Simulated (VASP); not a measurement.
# ZrSi2W: energy above the lowest point against volume scale, fitted and tested on a withheld row

System: ZrSi2W, 1 W, 1 Zr and 2 Si in the cell, space group R-3m. It takes the structure of a Materials Project entry for ZrWC2 (space group 166 there), with some of its atoms replaced by other elements, volume scaled by an estimate. From the study “A VASP study of ZrSi2W (PBEsol + D3): structure first, properties next”.

Method: PBEsol with D3; plane waves and PAW (W, Zr_sv, Si); invented cell (VASP 6.6.1). Settings shared by all rows: PAW datasets (W, Zr_sv, Si), PAW release PBE 64, 7×7×7 k-mesh, ENCUT 400 eV, ISMEAR -1, SIGMA 0.05 eV. The k-sampling is coarse for a metal, so the Fermi level, pressures and the shape of the cell carry errors. All values are for a static lattice at zero temperature.

Results; the value marked ? is withheld:

```
volume scale  energy above the lowest point (meV/atom)
        0.94                                     35.39
        0.96                                         ?
        0.98                                      3.73
           1                                      0.00
        1.02                                      3.30
        1.04                                     12.98
        1.06                                     28.38
```

Q: Choose a law, fit it, and give the withheld energy above the lowest point (volume scale = 0.96).

**Law.** Energy against volume follows the Birch–Murnaghan form, which is a polynomial in the Eulerian strain: third order, a cubic in t = (V/1)^(−2/3) − 1. In symbols, E = c0 + c1 t + c2 t² + c3 t³, with energy above the lowest point in meV/atom.

**Fit.** Least squares on 6 rows gives c0 = -4.7190e-5, c1 = 6.8423, c2 = 19760.3 and c3 = 769.236.

```
volume scale          t  computed     fit  computed − fit
        0.94   0.042113     35.39  35.390           0.000
        0.98    0.01356      3.73   3.728           0.002
           1          0      0.00   0.000           0.000
        1.02  -0.013115      3.30   3.307          -0.007
        1.04  -0.025808     12.98  12.972           0.008
        1.06  -0.038101     28.38  28.383          -0.003
```

The slope vanishes at t = -1.73e-4, so the minimum lies at V = 1 × (1 + t)^(−3/2) = 1.

Shape and fractional positions are held, so this modulus can lie above that of a cell free to relax.

**Prediction.** At volume scale = 0.96, t = 0.027588, so the law predicts 15.245 meV/atom. The computed value is 15.27 meV/atom, 0.025 above the prediction. The row lies between fitted rows, so this is an interpolation. The miss is 5.4 times the rms residual of the fit, 0.005.

Measured cost of this study's runs, whether or not they are used above (VASP, SCF, PBEsol with dispersion, ZrSi2W, 4 atoms, k-mesh 7×7×7, cutoff 400 eV): 6 runs, 59 to 89 s each, on 2 MPI ranks of AMD EPYC 7R43 (Zen 3), shared host.

[Lines on the potential files, build, host, timing and source positions are cut from VASP's logs without a mark.]

[Logs are printed without paths, hosts, clocks, repeated set-up lines and the standing remarks that a program may print on its own settings, such as how far it seeks lower states.]

[Hosts, paths, dates, database ids (printed as entryN), source tags and the programs' standing remarks are cut or masked in the printed files.]

[A measured line is paired with the nearest computed mode of its activity, which favours agreement.]

[In band tables of VASP the shares of atoms and orbitals are scaled to a sum of 1 inside the atoms' spheres.]
